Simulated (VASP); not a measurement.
# EuMoO3 (Pm-3m) in VASP: single point with PBEsol

Aim: the single point of EuMoO3 with PBEsol.

Everything below comes from runs of VASP 6.6.1. Logs are shortened: lines on timing, memory, paths and dates and some standing lists are left out, and cuts for length are marked.

## (1) The structure

The structure is cubic, space group Pm-3m (No. 221). Conventional cell: a = 4.100 Å, b = 4.100 Å, c = 4.100 Å, α = 90.00°, β = 90.00°, γ = 90.00°. Around Eu (site symmetry m-3m) lie 12 O at 2.90 Å. Mo (site symmetry m-3m) has 6 O at 2.05 Å as nearest neighbours. Around O (site symmetry 4/mmm) lie 2 Mo at 2.05 Å.

The cell comes from a database or a generator and needn't be the stable form of this composition.

## (2) Single point, PBEsol, collinear spin, typed start

Input file INCAR:

```
  ALGO = Normal
  EDIFF = 1E-7
  ENCUT = 520
  GGA = PS
  ISIF = 2
  ISMEAR = 0
  ISPIN = 2
  LASPH = T
  LCHARG = F
  LMAXMIX = 6
  LORBIT = 11
  LREAL = F
  LWAVE = F
  MAGMOM = 7 0 0 0 0
  NBANDS = 36
  NELM = 150
  PREC = Accurate
  SIGMA = 0.1
```

Input file KPOINTS:

```
k-points
0
Gamma
  5 5 5
```

Input file POSCAR:

```
EuMoO3
1.0
    4.1002210000      0.0000000000      0.0000000000
    0.0000000000      4.1002210000      0.0000000000
    0.0000000000      0.0000000000      4.1002210000
Eu Mo O
1 1 3
Direct
    0.0000000000      0.0000000000      0.0000000000
    0.5000000000      0.5000000000      0.5000000000
    0.5000000000      0.5000000000      0.0000000000
    0.5000000000      0.0000000000      0.5000000000
    0.0000000000      0.5000000000      0.5000000000
```

Potentials or basis: VASP PAW PBE potentials, release 64 (Eu, Mo_sv, O).

Launch:

```bash
$ cat potpaw_PBE.64/Eu/POTCAR potpaw_PBE.64/Mo_sv/POTCAR potpaw_PBE.64/O/POTCAR > POTCAR
$ mpirun -np 1 vasp_std > vasp.out
```

OUTCAR:

```text
EDIFF = 1E-7
   ENCUT = 520
   GGA = PS
   ISIF = 2
   ISMEAR = 0
   ISPIN = 2
   LASPH = T
   LORBIT = 11
   LREAL = F
   NELM = 150
   PREC = Accurate

 ion  position               nearest neighbor table
   1  0.000  0.000  0.000-
   2  0.500  0.500  0.500-   3 2.05   4 2.05   5 2.05   3 2.05   4 2.05   5 2.05
   3  0.500  0.500  0.000-   2 2.05   2 2.05
   4  0.500  0.000  0.500-   2 2.05   2 2.05
   5  0.000  0.500  0.500-   2 2.05   2 2.05

  LATTYP: Found a simple cubic cell.
 ALAT       =     4.1002210000

  Lattice vectors:

 A1 = (   4.1002210000,   0.0000000000,   0.0000000000)
 A2 = (   0.0000000000,   4.1002210000,   0.0000000000)
 A3 = (   0.0000000000,   0.0000000000,   4.1002210000)

Analysis of symmetry for initial positions (statically):
=====================================================================
 Subroutine PRICEL returns:
 Original cell was already a primitive cell.

 Routine SETGRP: Setting up the symmetry group for a
 simple cubic supercell.

 Subroutine GETGRP returns: Found 48 space group operations
 (whereof 48 operations were pure point group operations)
 out of a pool of 48 trial point group operations.

The static configuration has the point symmetry O_h .

Analysis of symmetry for dynamics (positions and initial velocities):
=====================================================================
 Subroutine PRICEL returns:
 Original cell was already a primitive cell.

 Routine SETGRP: Setting up the symmetry group for a
 simple cubic supercell.

 Subroutine GETGRP returns: Found 48 space group operations
 (whereof 48 operations were pure point group operations)
 out of a pool of 48 trial point group operations.

The dynamic configuration has the point symmetry O_h .

Analysis of structural, dynamic, and magnetic symmetry:
=====================================================================
 Subroutine PRICEL returns:
 Original cell was already a primitive cell.

 Routine SETGRP: Setting up the symmetry group for a
 simple cubic supercell.

 Subroutine GETGRP returns: Found 48 space group operations
 (whereof 48 operations were pure point group operations)
 out of a pool of 48 trial point group operations.

The overall configuration has the point symmetry O_h .

 Subroutine INISYM returns: Found 48 space group operations
 (whereof 48 operations are pure point group operations),
 and found     1 'primitive' translations

----------------------------------------------------------------------------------------

                                     Primitive cell

  volume of cell :      68.9321

  direct lattice vectors                    reciprocal lattice vectors
     4.100221000  0.000000000  0.000000000     0.243889293  0.000000000  0.000000000
     0.000000000  4.100221000  0.000000000     0.000000000  0.243889293  0.000000000
     0.000000000  0.000000000  4.100221000     0.000000000  0.000000000  0.243889293

  length of vectors
     4.100221000  4.100221000  4.100221000     0.243889293  0.243889293  0.243889293

  position of ions in fractional coordinates (direct lattice)
     0.000000000  0.000000000  0.000000000
     0.500000000  0.500000000  0.500000000
     0.500000000  0.500000000  0.000000000
     0.500000000  0.000000000  0.500000000
     0.000000000  0.500000000  0.500000000

  ion indices of the primitive-cell ions
   primitive index   ion index
                 1           1
                 2           2
                 3           3
                 4           4
                 5           5

----------------------------------------------------------------------------------------

 KPOINTS: k-points

Automatic generation of k-mesh.
 Grid dimensions read from file:
 generate k-points for:    5    5    5

 Generating k-lattice:

  Cartesian coordinates                     Fractional coordinates (reciprocal lattice)
     0.048777859  0.000000000  0.000000000     0.200000000  0.000000000  0.000000000
     0.000000000  0.048777859  0.000000000     0.000000000  0.200000000  0.000000000
     0.000000000  0.000000000  0.048777859     0.000000000  0.000000000  0.200000000

  Length of vectors
     0.048777859  0.048777859  0.048777859

  Shift w.r.t. Gamma in fractional coordinates (k-lattice)
     0.000000000  0.000000000  0.000000000

 Subroutine IBZKPT returns following result:
 ===========================================

 Found     10 irreducible k-points:

 Following reciprocal coordinates:
            Coordinates               Weight
  0.000000  0.000000  0.000000      1.000000
  0.200000  0.000000  0.000000      6.000000
  0.400000  0.000000  0.000000      6.000000
  0.200000  0.200000  0.000000     12.000000
  0.400000  0.200000  0.000000     24.000000
  0.400000  0.400000  0.000000     12.000000
  0.200000  0.200000  0.200000      8.000000
  0.400000  0.200000  0.200000     24.000000
  0.400000  0.400000  0.200000     24.000000
  0.400000  0.400000  0.400000      8.000000
   k-points           NKPTS =     10   k-points in BZ     NKDIM =     10   number of bands    NBANDS=     36
   number of dos      NEDOS =    301   number of ions     NIONS =      5
   total plane-waves  NPLWV =  27000
   dimension x,y,z NGX =    30 NGY =   30 NGZ =   30
   dimension x,y,z NGXF=    60 NGYF=   60 NGZF=   60
   ions per type =               1   1   3
   NGX,Y,Z   is equivalent  to a cutoff of  12.16, 12.16, 12.16 a.u.
   NGXF,Y,Z  is equivalent  to a cutoff of  24.33, 24.33, 24.33 a.u.
 SYSTEM =  unknown system
   PREC   = accura    normal or accurate (medium, high low for compatibility)
   ISTART =      0    job   : 0-new  1-cont  2-samecut
   ICHARG =      2    charge: 1-file 2-atom 10-const
   ISPIN  =      2    spin polarized calculation?
   LNONCOLLINEAR =      F non collinear calculations
   LSORBIT =      F    spin-orbit coupling
   LASPH  =      T    aspherical Exc in radial PAW
   ENCUT  =  520.0 eV  38.22 Ry    6.18 a.u.   7.62  7.62  7.62*2*pi/ulx,y,z
   NELM   =    150;   NELMIN=  2; NELMDL= -5     # of ELM steps
   EDIFF  = 0.1E-06   stopping-criterion for ELM
   LREAL  =      F    real-space projection
   EDIFFG = 0.1E-05   stopping-criterion for IOM
   NSW    =      0    number of steps for IOM
   IBRION =     -1    ionic relax: 0-MD 1-quasi-New 2-CG
   NFREE  =      0    steps in history (QN), initial steepest desc. (CG)
   ISIF   =      2    stress and relaxation
   ISYM   =      2    0-nonsym 1-usesym 2-fastsym
   POTIM  = 0.5000    time-step for ionic-motion
   TEBEG  =    0.0;   TEEND  =   0.0 temperature during run
   PSTRESS=    0.0 pullay stress
   NELECT =      49.0000    total number of electrons
   NUPDOWN=      -1.0000    fix difference up-down
   EMIN   =  10.00;   EMAX   =-10.00  energy-range for DOS
   EFERMI =   0.00;   METHOD = LEGACY
   ISMEAR =     0;   SIGMA  =   0.10  broadening in eV -4-tet -1-fermi 0-gaus
   EFERMI_NEDOS =   21; number of points for ismear=-14 and -15
   IALGO  =     38    algorithm
   IMIX   =      4    mixing-type and parameters
     AMIX     =   0.40;   BMIX     =  1.00
     AMIX_MAG =   1.60;   BMIX_MAG =  1.00
  volume/ion in A,a.u.               =      13.79        93.04
  Fermi-wavevector in a.u.,A,eV,Ry     =   1.461054  2.760992 29.044067  2.134679
  Thomas-Fermi vector in A             =   2.577431
   LORBIT       =     11    0 simple, 1 ext, 2 COOP (PROOUT), +10 PAW based schemes
   GGA     = PS    functional components
   LHFCALC =     F    Hartree Fock is set to
   AEXX    =    0.0000 exact exchange contribution
   IVDW    =     0    specifies the selected vdW correction
   LEPSILON=     F    determine dielectric tensor
   LRPA    =     F    only Hartree local field effects (RPA)
 spin polarized calculation
 Gauss-broadening in eV      SIGMA  =   0.10
  energy-cutoff  :      520.00
  volume of cell :       68.93
 maximum number of plane-waves:      1875
   NGX = 15   NGY = 15   NGZ = 15

 number of electron      48.9999994 magnetization       6.8400136

 Free energy of the ion-electron system (eV)
  ---------------------------------------------------
  ext. energy  EPLUGINS =         0.00000000
  ---------------------------------------------------
  free energy    TOTEN  =       -50.95995335 eV

  energy without entropy =      -50.94903856  energy(sigma->0) =      -50.95449596

 E-fermi :   6.3602     XC(G=0): -11.4917

 val. band max:        6.3030351134   @ k =   0.2000   0.2000   0.2000
 cond. band min:       6.3812633380   @ k =   0.4000   0.2000   0.2000
 fundamental gap:      0.0782282247
 Fermi energy:         6.3601736842

 spin component 1

 k-point     1 :       0.0000    0.0000    0.0000
  band No.  band energies     occupation
      1     -56.2001      1.00000
      2     -35.3371      1.00000
      3     -30.3324      1.00000
      4     -30.3324      1.00000
      5     -30.3324      1.00000
      6     -14.0843      1.00000
[... 379 lines left out ...]
     35      10.9480      0.00000
     36      11.7199      0.00000
 Fermi energy:         6.3601736842

 spin component 2

 k-point     1 :       0.0000    0.0000    0.0000
  band No.  band energies     occupation
      1     -56.2060      1.00000
      2     -32.2727      1.00000
      3     -30.3387      1.00000
      4     -30.3387      1.00000
      5     -30.3387      1.00000
      6     -13.6821      1.00000
[... 379 lines left out ...]
     35      12.0922      0.00000
     36      12.4471      0.00000

------------------------ aborting loop because EDIFF is reached ----------------------------------------

  FORCE on cell =-STRESS in cart. coord.  units (eV):
  Direction    XX          YY          ZZ          XY          YZ          ZX
  --------------------------------------------------------------------------------------
  -------------------------------------------------------------------------------------
  Total       -8.1524348     -8.1524348     -8.1524348      0.0000000      0.0000000      0.0000000
  in kB     -189.4855607   -189.4855607   -189.4855607      0.0000000      0.0000000      0.0000000
  external PRESSURE =    -189.4855607 kB  Pullay stress =       0.0000000 kB

 VOLUME and BASIS-vectors are now :
 -----------------------------------------------------------------------------
  energy-cutoff  :      520.00
  volume of cell :       68.93
      direct lattice vectors                 reciprocal lattice vectors
     4.100221000  0.000000000  0.000000000     0.243889293  0.000000000  0.000000000
     0.000000000  4.100221000  0.000000000     0.000000000  0.243889293  0.000000000
     0.000000000  0.000000000  4.100221000     0.000000000  0.000000000  0.243889293

 POSITION                                       TOTAL-FORCE (eV/Angst)
 -----------------------------------------------------------------------------------
      0.00000      0.00000      0.00000         0.000000      0.000000      0.000000
      2.05011      2.05011      2.05011         0.000000      0.000000      0.000000
      2.05011      2.05011      0.00000         0.000000      0.000000      0.000000
      2.05011      0.00000      2.05011         0.000000      0.000000      0.000000
      0.00000      2.05011      2.05011         0.000000      0.000000      0.000000
 -----------------------------------------------------------------------------------
    total drift:                                0.000000      0.000000     -0.000000

  FREE ENERGIE OF THE ION-ELECTRON SYSTEM (eV)
  ---------------------------------------------------
  free  energy   TOTEN  =       -50.9599533549 eV

  energy  without entropy=      -50.9490385588  energy(sigma->0) =      -50.95449596

 total charge

# of ion       s       p       d       f       tot
--------------------------------------------------
    1        2.007   5.722   0.207   6.710  14.646
    2        2.279   6.229   3.707   0.000  12.215
    3        1.552   3.411   0.000   0.000   4.963
    4        1.552   3.411   0.000   0.000   4.963
    5        1.552   3.411   0.000   0.000   4.963
--------------------------------------------------
tot          8.942  22.183   3.913   6.710  41.749

 magnetization (x)

# of ion       s       p       d       f       tot
--------------------------------------------------
    1       -0.015  -0.107   0.038   6.673   6.588
    2        0.000   0.000  -0.009   0.000  -0.009
    3        0.000  -0.014   0.000   0.000  -0.014
    4        0.000  -0.014   0.000   0.000  -0.014
    5        0.000  -0.014   0.000   0.000  -0.014
--------------------------------------------------
tot         -0.015  -0.149   0.029   6.673   6.538
```

Wall time 69 s (1 thread of Intel Xeon Platinum 8488C (Sapphire Rapids), shared host); peak memory 0.22 GiB.

What came out:

```yaml
Free_energy: -50.9600 eV
Pressure: -18.9 GPa
Band_gap_on_the_k_mesh: none (metal or under the smearing width)
Net_moment: 6.84 μB per cell
Site_moments: Eu +6.59; Mo -0.01; O -0.01 μB
Valence_electrons_inside_the_program's_atomic_spheres: Eu 14.65; Mo 12.21; O 4.96
```

Caveat: so large a pressure means that the cell lies far from this level's equilibrium, or that cutoff or potentials fall short; the potentials were made for another functional, which shifts forces and pressure; spin-orbit coupling is left out, which moves the levels of the heavy elements; a cell with one magnetic atom can't hold antiferromagnetic order, which such compounds often take; without U or exact exchange the f levels are misplaced, which can shift volumes. With open d or f shells a metallic result of PBEsol can be an artefact of self-interaction; +U or a hybrid may open a gap.
